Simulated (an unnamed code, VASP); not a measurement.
**Ti9Al44O84 in two plane-wave programs**

Wanted: the spread between two codes on one cell, functional and k mesh. Of the first pair: The structure shown is frame 41 of the unnamed code's trajectory.

Method: plane waves, with VASP 6.6.1 beside it; PBE, in the unnamed code.

## Step 1: The structure

The cell holds 137 atoms: 9 Ti, 44 Al and 84 O. Cell: a = 11.331 Å, b = 11.331 Å, c = 11.331 Å, α = 90.0°, β = 90.0°, γ = 90.0°. As first built, before any earlier steps moved the atoms or strained the cell (in the runner's words): 137 atoms (9 Ti, 44 Al, 84 O) placed at random at 3.12 g/cm^3, melted at 4000 K for 10 ps at fixed volume with the Morse and Coulomb pair potential with partial charges (Pedone, Malavasi, Menziani, Cormack and Segre, J. Phys. Chem. B 110, 11780 (2006)). Quenched from 4000 K to 300 K at 100 K/ps and fixed volume, held 10 ps at zero pressure.

## Step 2: unnamed code: dynamics, PBE

The unnamed code runs on its default PAW (the set named soft_2) files.

One frame of this run of dynamics is then solved in both programs, so the motion causes no difference.

The input, input.yaml:

```yaml
crystal:
  lattice:
    - [11.33062, 0.0, 0.0]
    - [0.0, 11.33062, 0.0]
    - [0.0, 0.0, 11.33062]
  atoms:
    - { symbol: Ti, position: [0.17107, 0.92915, 0.43017] }
    - { symbol: Ti, position: [0.82775, 0.66398, 0.03983] }
    - { symbol: Ti, position: [0.37312, 0.63028, 0.19924] }
    - { symbol: Ti, position: [0.22631, 0.96191, 0.09328] }
    - { symbol: Ti, position: [0.12655, 0.8974, 0.84465] }
    - { symbol: Ti, position: [0.9439, 0.03881, 0.63696] }
    - { symbol: Ti, position: [0.56061, 0.28162, 0.88627] }
    - { symbol: Ti, position: [0.89269, 0.59922, 0.33359] }
    - { symbol: Ti, position: [0.01922, 0.63494, 0.86387] }
    - { symbol: Al, position: [0.56906, 0.56757, 0.43521] }
    - { symbol: Al, position: [0.28665, 0.33543, 0.42642] }
    - { symbol: Al, position: [0.70373, 0.91852, 0.0632] }
    - { symbol: Al, position: [0.4903, 0.11952, 0.51142] }
    - { symbol: Al, position: [0.20627, 0.13998, 0.61403] }
    - { symbol: Al, position: [0.91982, 0.01371, 0.04707] }
    - { symbol: Al, position: [0.10907, 0.11348, 0.2705] }
    - { symbol: Al, position: [0.36267, 0.04883, 0.85192] }
    - { symbol: Al, position: [0.68814, 0.73842, 0.29301] }
    - { symbol: Al, position: [0.17645, 0.46291, 0.04394] }
    - { symbol: Al, position: [0.93803, 0.32588, 0.2276] }
    - { symbol: Al, position: [0.79762, 0.1637, 0.40465] }
    - { symbol: Al, position: [0.56541, 0.30409, 0.3449] }
    - { symbol: Al, position: [0.89397, 0.91357, 0.31602] }
    - { symbol: Al, position: [0.08513, 0.22915, 0.06598] }
    - { symbol: Al, position: [0.37694, 0.10039, 0.29136] }
    - { symbol: Al, position: [0.71637, 0.25615, 0.14495] }
    - { symbol: Al, position: [0.31535, 0.57345, 0.54368] }
    - { symbol: Al, position: [0.4712, 0.8581, 0.14853] }
    - { symbol: Al, position: [0.1104, 0.6922, 0.14591] }
    - { symbol: Al, position: [0.51173, 0.10875, 0.07073] }
[... 101 atom lines left out ...]
    - { symbol: O, position: [0.37905, 0.56803, 0.89798] }
    - { symbol: O, position: [0.81356, 0.07117, 0.72134] }
    - { symbol: O, position: [0.779, 0.01573, 0.34959] }
    - { symbol: O, position: [0.42615, 0.24229, 0.40026] }
    - { symbol: O, position: [0.62937, 0.82757, 0.41755] }
    - { symbol: O, position: [0.61568, 0.23868, 0.02465] }
kpoints:
  mp_grid: { grid: [1, 1, 1] }
hamiltonian:
  xc: pbe
scf:
  occupations: { method: fermi_dirac, width: 0.078 }
output:
  forces: true
md:
  timestep: 1.0
  n_steps: 122
  ensemble: nvt_langevin
  temperature: 900
  initial_velocities: maxwell_boltzmann
  seed: 505
```

Launch:

```bash
$ dft run input.yaml --threads 4 --pin off --max-ram 8192MiB --backend cpu --events-out ev --progress --plain --runs-dir out
```

Numbers of over 12 decimals in the logs are rounded to 6 here.

Log:

```text
Warning: md: disabling space-group detection — thermal motion breaks the input geometry's symmetry, so no spatial operation reduces the k-mesh or symmetrises the density; time reversal is kept, so that k and −k are solved as one point where they differ and the mesh holds both, and exact exchange and, on two spinor components, a DFT+U term hold to it where the run has them: on two components no moment then forms, and  [...]
Engine: dft, aarch64-unknown-linux-gnu
Pseudopotentials: kind: paw
Pseudopotential: Ti, paw, valence charge 12, recommended cutoff 420 eV (normal), Ti.paw
Pseudopotential: Al, paw, valence charge 3, recommended cutoff 420 eV (normal), Al.paw
Pseudopotential: O, paw, valence charge 6, recommended cutoff 420 eV (normal), O.paw
Functional definition: PBE
  parameter kappa = 0.804
  parameter beta = 0.066725
  exchange = pbe_x(kappa = kappa, mu = beta*pi^2/3)
  correlation = pbe_c(beta = beta)
Crystal: 137 atoms, lattice volume = 1454.658 Å³
Basis set: ecut = 420 eV, 28425 PW (Γ), exchange–correlation on 160×160×160 points (8 copies of the dense FFT grid, shifted against one another)
Bands: 509, of which v1, the nominal top of the filled ones, is band 372 counted from 1 (371 counted from 0)
Symmetry: 1 space group operations
k-points: 1
Non-local potential: Ti, projectors of the file, l = 0: 3, l = 1: 2, l = 2: 3, l = 3: 1
Non-local potential: Al, projectors of the file, l = 0: 2, l = 1: 2, l = 2: 1
Non-local potential: O, projectors of the file, l = 0: 2, l = 1: 2, l = 2: 1
PAW form: soft (Blöchl's): semilocal exchange-correlation on the pseudo side does not see the compensation charge
PAW one-centre angular grid: Ti, 590 points (default); XC on 64 Gauss nodes
PAW one-centre angular grid: Al, 110 points (default); XC on 64 Gauss nodes
PAW one-centre angular grid: O, 110 points (default); XC on 64 Gauss nodes
Initial density: superposition of atomic densities (neutral atoms: chi_scale 0, normalization atom), corrected by the library's trained network
Initial wavefunctions: pseudopotential atomic-orbital guess
Functional: x = pbe(κ = 0.804, μ = 0.219515), c = pbe(β = 0.066725)
SCF iter   1: F=—  HF=-93981.294636 eV  |F-HF|=—  |Δ(HF+E_count)|=         —  Δρ=3.83e-3  dr2=2.31e-1  ethr=1.77e-3  ⟨swp⟩=5.0  Hψ=2038  notcnv=0  defer=95
preconditioner: auto → Resta (q_TF=auto, 2.440 Å⁻¹)  ε∞=4.3  [insulator: Δε(μ)=2.472 eV  Ē_g=13.927 eV  σ=0.078 eV  W_gap=1.00  n_scr=364 (ndim 8)  ℏωp=25.2 eV  f_vac=0.033  D(μ)=0.00/eV (n_scr^D=0)  ε∞_Penn≈4.3]
SCF iter   2: F=—  HF=-93981.265397 eV  |F-HF|=—  |Δ(HF+E_count)|=   2.92e-2  Δρ=2.00e-3  dr2=4.86e-2  ethr=3.11e-5  ⟨swp⟩=2.0  Hψ=962  notcnv=0  defer=103
SCF iter   3: F=—  HF=-93981.266243 eV  |F-HF|=—  |Δ(HF+E_count)|=   8.46e-4  Δρ=1.05e-3  dr2=2.07e-2  ethr=6.53e-6  ⟨swp⟩=2.0  Hψ=776  notcnv=0  defer=103
SCF iter   4: F=—  HF=-93981.265937 eV  |F-HF|=—  |Δ(HF+E_count)|=   3.06e-4  Δρ=5.91e-4  dr2=6.57e-3  ethr=2.78e-6  ⟨swp⟩=2.0  Hψ=763  notcnv=0  defer=103
SCF iter   5: F=—  HF=-93981.264993 eV  |F-HF|=—  |Δ(HF+E_count)|=   9.43e-4  Δρ=1.96e-4  dr2=5.66e-4  ethr=8.83e-7  ⟨swp⟩=2.0  Hψ=763  notcnv=0  defer=103
SCF iter   6: F=—  HF=-93981.265105 eV  |F-HF|=—  |Δ(HF+E_count)|=   1.12e-4  Δρ=9.83e-5  dr2=1.41e-4  ethr=7.60e-8  ⟨swp⟩=2.0  Hψ=762  notcnv=0  defer=103
SCF iter   7: F=—  HF=-93981.265071 eV  |F-HF|=—  |Δ(HF+E_count)|=   3.37e-5  Δρ=4.26e-5  dr2=2.85e-5  ethr=1.89e-8  ⟨swp⟩=2.0  Hψ=756  notcnv=0  defer=103
SCF iter   8: F=—  HF=-93981.263028 eV  |F-HF|=—  |Δ(HF+E_count)|=   2.04e-3  Δρ=2.00e-5  dr2=6.26e-6  ethr=3.83e-9  ⟨swp⟩=2.0  Hψ=872  notcnv=0  defer=101
SCF iter   9: F=—  HF=-93981.263031 eV  |F-HF|=—  |Δ(HF+E_count)|=   2.82e-6  Δρ=1.01e-5  dr2=1.63e-6  ethr=8.41e-10  ⟨swp⟩=2.0  Hψ=764  notcnv=0  defer=101
SCF iter  10: F=—  HF=-93981.263032 eV  |F-HF|=—  |Δ(HF+E_count)|=   7.44e-7  Δρ=5.03e-6  dr2=4.38e-7  ethr=2.19e-10  ⟨swp⟩=2.0  Hψ=762  notcnv=0  defer=101
SCF iter  11: F=-93981.263032 eV  HF=-93981.263032 eV  |F-HF|=2.45e-8  |Δ(HF+E_count)|=   1.99e-7  Δρ=1.95e-6  dr2=5.83e-8  ethr=1.34e-11  ⟨swp⟩=2.0  Hψ=1621  notcnv=0
SCF 1 converged in 11 iterations: F = -93981.263032 eV  dr2 = 5.83e-8
  greatest PAW one-centre occupation: 0.999 electrons in one spin orbital (limit 2), on the Ti atom at site 5 (counted from 0), in its partial waves of l = 0
md step     0: t =     0.00 fs  T =   893.4 K  F+E_penalty+E_count = -93981.26303195 eV  E_kin = 15.821424 eV  (11 SCF iters)
Initial density: handed on by an earlier stage of this run
[...]
SCF iter  10: F=—  HF=-93975.309907 eV  |F-HF|=—  |Δ(HF+E_count)|=   4.12e-9  Δρ=3.28e-6  dr2=1.85e-7  ethr=1.08e-10  ⟨swp⟩=2.0  Hψ=868  notcnv=0
SCF iter  11: F=-93975.309907 eV  HF=-93975.309907 eV  |F-HF|=2.02e-8  |Δ(HF+E_count)|=   1.36e-8  Δρ=1.24e-6  dr2=2.08e-8  ethr=1.34e-11  ⟨swp⟩=3.0  Hψ=1256  notcnv=0
SCF 123 converged in 11 iterations: F = -93975.309907 eV  dr2 = 2.08e-8
md step   122: t =   122.00 fs  T =   906.4 K  F+E_penalty+E_count = -93975.30990724 eV  E_kin = 16.050684 eV  (11 SCF iters)
SCF converged after 11 iterations
Free energy (F): -93975.309907 eV
Harris-Foulkes:  -93975.309907 eV  (|F-HF|=2.02e-8)
Internal energy: -93975.309628 eV  (E = F + TS)
E sigma→0 (E₀):  -93975.309767 eV
Entropy (-TS):   -0.000280 eV (-0.002 meV/atom)
Fermi energy:    7.841978 eV
--- Per-component energies (eV) ---
  E_band       = -2605.217683
  E_kinetic    = 18541.519545
  E_local      = -46302.251674  (includes V_loc(G=0)·N_el)
  E_nonlocal   = 4488.154111
  E_hartree    = 17902.168092
  E_xc         = -8925.903158
  E_vxc        = -10416.109672  (∫ρ·V_xc dr)
  E_paw        = -43298.198793  (= ΣΔE_a)
  E_vpaw       = -4721.076759  (= ΣTr[D̂ρ^β])
  E_aug_tail   = 0.211496  (compensation charges beyond the density's cutoff)
  E_ewald      = -36381.009246
  E_smearing   = -0.000280  (= −TS)
  E_closure    = -0.000000  (closes the sum)
  Σ components = -93975.309907   (vs F -93975.309907, Δ=0.00e0)
--- Forces (eV/Å), atoms counted from 1 ---
  atom   1  Ti    -0.47985543    -0.09011155     1.33892214
  atom   2  Ti    -1.00681928     0.79285921     2.08916152
  atom   3  Ti    -0.86015880     1.12701591    -1.02131015
  atom   4  Ti    -0.37742479    -2.98738730     0.14861697
  atom   5  Ti    -0.70587262     1.62869002     0.91396536
  atom   6  Ti     0.89499429     0.84616122    -0.44676597
  atom   7  Ti     3.17156940    -0.57018271     1.36626913
  atom   8  Ti    -1.53837259     0.23251032     1.69081752
  atom   9  Ti    -0.48692706    -1.44423399     0.46915437
  atom  10  Al     0.75559579     3.80251991     0.51144051
  atom  11  Al     0.28112765    -2.31604646    -1.82464156
  atom  12  Al     0.90040843     0.02449293     0.43007141
  atom  13  Al    -0.31885132     0.71846357     0.63108186
  atom  14  Al    -2.55289856    -0.36234938    -0.92302632
  atom  15  Al     0.30087761     0.70156861    -0.91672878
  atom  16  Al    -0.17808445     0.42780114     0.73338926
  atom  17  Al    -0.43165351    -0.08049571    -1.15215454
  atom  18  Al    -0.70468456     0.21199838    -1.01342315
  atom  19  Al    -0.16217612     1.08637626     0.42984150
  atom  20  Al     2.81701958    -0.76793694     0.45804686
  atom  21  Al    -1.20306808    -2.00845184     1.17665184
  atom  22  Al     0.25948926     0.55392308     0.16258181
  atom  23  Al     0.35056842    -0.22460589     0.34649084
  atom  24  Al    -0.63993901     0.40538770     0.10279403
[...]
atom 130  O     -1.95274500    -1.44043850    -0.61417466
  atom 131  O      0.42999303     0.75167405    -1.06412552
  atom 132  O      0.02001410    -0.35146661     2.35365721
  atom 133  O     -1.50952550    -0.07779783     1.43777880
  atom 134  O      1.62139354    -0.47082406     0.67659037
  atom 135  O     -1.90498031    -0.56303665    -1.08696397
  atom 136  O      1.62218977    -1.00274774     0.44137512
  atom 137  O     -0.03158077    -0.15718519    -0.56586457
  max |Σ_I F_I| component: 7.35e-5 eV/Å
--- MD trajectory: 122 steps, t = 0.0 → 122.0 fs ---
  final state: T = 906.4 K   F+E_penalty+E_count = -93975.30990724 eV   E_kin = 16.050684 eV
```

Wall time 32 min (4 threads of Arm Neoverse V2, shared host); peak memory 2.4 GiB.

Reading the cycles: dr2 is the Hartree energy of the density residual (eV), the measure of convergence; HF is the Harris–Foulkes estimate of the energy, which meets the free energy F at convergence.

## Step 3: VASP: single point, PBE, pair 1

The same cell, functional, mesh and smearing now go to VASP, with its own data sets.

Lines of VASP's logs that name or quote its potential files are left out.

The input, INCAR:

```
SYSTEM = Ti9Al44O84
PREC = Accurate
ENCUT = 520
EDIFF = 1E-06
NELM = 120
ISMEAR = -1
SIGMA = 0.078
LREAL = Auto
ALGO = Normal
GGA = PE
NBANDS = 480
LASPH = .TRUE.
LORBIT = 11
LWAVE = .FALSE.
LCHARG = .FALSE.
ISIF = 2
GGA_COMPAT = .FALSE.
EFERMI = MIDGAP
NCORE = 4
```

The input, POSCAR:

```
Ti9Al44O84
1.0
   11.3306200000      0.0000000000      0.0000000000
    0.0000000000     11.3306200000      0.0000000000
    0.0000000000      0.0000000000     11.3306200000
Ti Al O
9 44 84
Direct
    0.1763539859      0.9436818109      0.4374341386
    0.8345703942      0.6659476710      0.0320723844
    0.3655228046      0.6341047533      0.2129715761
    0.2333058562      0.9690202301      0.0929251886
    0.1390832982      0.8875683767      0.8473234474
    0.9474680115      0.0405450011      0.6363641178
    0.5640379785      0.2770280885      0.8812845193
    0.8828466580      0.5979460965      0.3221447723
    0.0120734788      0.6235845876      0.8528218226
    0.5786885448      0.5621581167      0.4195357359
    0.3031608156      0.3180496742      0.4311679326
    0.7220081514      0.9196584123      0.0749297038
    0.4996460917      0.1116796786      0.5075273904
    0.2212500287      0.1579878241      0.6360022664
    0.9398426564      0.0090815860      0.0679662719
    0.0886800546      0.1257389269      0.2835149356
    0.3593272036      0.0572695934      0.8361148816
    0.6928835315      0.7389092565      0.3022164718
    0.1594970090      0.4562680595      0.0488587562
    0.9552434024      0.3155255405      0.2204027670
    0.7967260397      0.1685609437      0.4008165484
    0.5628465168      0.2925612191      0.3491600636
    0.8988828502      0.9095354005      0.3098771294
    0.0835082281      0.2289636401      0.0656186511
    0.3927940395      0.0882740750      0.2741950573
    0.7133590218      0.2516896692      0.1600000706
    0.3198589309      0.5724576413      0.5319479428
    0.4878197310      0.8500858735      0.1514127206
    0.1048045032      0.6903240952      0.1293397890
    0.5176415765      0.1014331078      0.0637652662
[... 101 atom lines left out ...]
    0.3378455901      0.5800565194      0.8957762241
    0.8318962246      0.0863324337      0.7493941197
    0.7806545449      0.0062220779      0.3657346200
    0.4279553987      0.2240830599      0.4102688114
    0.6221107053      0.8357442046      0.4206742438
    0.6122612884      0.2333852869      0.0299189276
```

The input, KPOINTS:

```
Automatic mesh
0
Gamma
1 1 1
0 0 0
```

PAW data sets: Ti_sv, Al and O (PBE family, release 64).

Launch:

```bash
$ mpirun -np 16 vasp_gam
```

Log:

```text
[banner, memory and clock lines left out]
running   16 mpi-ranks, on    1 nodes
[...]
LDA part: xc-table for (Slater+PW92), standard interpolation
 POSCAR, INCAR and KPOINTS ok, starting setup
[...]
entering main loop
       N       E                     dE             d eps       ncg     rms          rms(c)
DAV:   1     0.907070162946E+04    0.90707E+04   -0.42329E+05   960   0.165E+03
DAV:   2     0.135340232599E+03   -0.89354E+04   -0.83070E+04  1096   0.447E+02
DAV:   3    -0.113235106506E+04   -0.12677E+04   -0.12416E+04  1080   0.180E+02
DAV:   4    -0.121544751881E+04   -0.83096E+02   -0.82663E+02  1360   0.464E+01
[...]
DAV:  18    -0.102711040214E+04   -0.80475E-05   -0.98376E-05  1280   0.221E-02    0.199E-02
DAV:  19    -0.102711039991E+04    0.22337E-05   -0.17496E-05  1120   0.870E-03    0.115E-02
DAV:  20    -0.102711039910E+04    0.81138E-06   -0.74279E-06  1072   0.631E-03
   1 F= -.10271104E+04 E0= -.10271104E+04  d E =-.419908E-04
```

Hardware: 16 MPI ranks of Intel Xeon 6975P-C (Granite Rapids), shared host.

From OUTCAR (step 3):

```text
  Total       51.8863345     49.5104082     81.5446375     -9.3079561    -10.3224033    -11.6700579
  in kB       57.1481992     54.5313269     89.8141915    -10.2518888    -11.3692124    -12.8535346
  external PRESSURE =      67.1645726 kB  Pullay stress =       0.0000000 kB

 POSITION                                       TOTAL-FORCE (eV/Angst)
 -----------------------------------------------------------------------------------
      1.99820     10.69250      4.95640        -0.454651     -1.129845     -0.493526
      9.45620      7.54560      0.36340        -3.938706      0.566484      0.429979
[...]
5.23830      7.23590      5.19190        -2.758124      1.153908      2.697190
      6.52630     10.72750      0.38150        -1.900281      1.635087     -0.982553
      2.44540      4.30330      8.77960        -0.621595     -0.434883     -0.448554
      5.13200     11.15050      8.50620         0.705126     -0.931350     -0.400995
      2.58110      6.78110      1.19020        -0.787668     -0.950195      0.263736
      7.04930      4.16810      2.49740         0.027866      0.348526      0.848071
      0.47600      2.96350      3.92580        -0.332154     -1.150148      0.117916
      9.46430      3.76910      0.83660        -0.588863      0.287768     -0.262622
      3.49040      6.96090      7.73360         0.110584     -0.655263     -0.687697
      0.38640     11.18290      3.61530        -0.252688      0.098255      0.486230
      2.21790      9.41110      1.75270        -1.230005     -1.476443     -0.087924
[...]
-----------------------------------------------------------------------------------
    total drift:                               -0.050791      0.037681     -0.034608

  FREE ENERGIE OF THE ION-ELECTRON SYSTEM (eV)
  ---------------------------------------------------
  free  energy   TOTEN  =     -1027.1103990972 eV

  energy  without entropy=    -1027.1103571065  energy(sigma->0) =    -1027.11037810

[... 3 further parts left out ...]
[key lines of the parts left out:]
E-fermi :   5.5612
```

This run has no spin polarisation, so a moment on Ti, if there is one, isn't seen.

## Step 4: Comparison

Known differences besides the potentials themselves: the cutoff is 420 eV in the unnamed code and 520 eV in VASP (PREC = Accurate, projectors in real space). Total energies have different zeros and are not compared.

Forces on 10 of the 137 atoms, those with the largest forces and the largest differences (eV/Å; atoms numbered as in POSCAR):

```csv
atom,"unnamed code x, y, z","VASP x, y, z"
Ti2,"-3.834, 0.609, 0.403","-3.939, 0.566, 0.430"
Ti5,"-1.964, 3.302, -0.828","-1.955, 3.338, -0.787"
Ti6,"0.934, 0.033, 1.257","1.052, 0.170, 1.335"
Al19,"4.531, 1.691, 0.118","4.600, 1.715, 0.161"
Al24,"2.267, -2.779, -2.319","2.285, -2.811, -2.338"
O70,"-2.363, 2.525, -2.600","-2.398, 2.520, -2.659"
O73,"-2.693, 1.122, 2.672","-2.758, 1.154, 2.697"
O99,"-1.450, -1.520, -0.517","-1.558, -1.643, -0.610"
O103,"-2.442, -0.557, 3.313","-2.477, -0.550, 3.364"
O120,"0.721, -0.239, -0.496","0.746, -0.396, -0.532"
```

The forces differ by 32 meV/Å r.m.s., which is 2.7 % of the r.m.s. force of 1.176 eV/Å (both taken over all components).

## Step 5: unnamed code: dynamics, PBE

One frame of this run of dynamics is then solved in both programs, so the motion causes no difference.

The structure compared here is frame 82 of the unnamed code's trajectory.

This is the run of step 2 again, met here at its other cell.

(Part 1 of 2 ends here.)

[Lines on the potential files, build, host, timing and source positions are cut from VASP's logs without a mark.]

[Logs are printed without paths, hosts, clocks, repeated set-up lines and the standing remarks that a program may print on its own settings, such as how far it seeks lower states.]

[Hosts, paths, dates, database ids (printed as entryN), source tags and the programs' standing remarks are cut or masked in the printed files.]

[VASP runs that did not converge can be left out without a line of their own.]
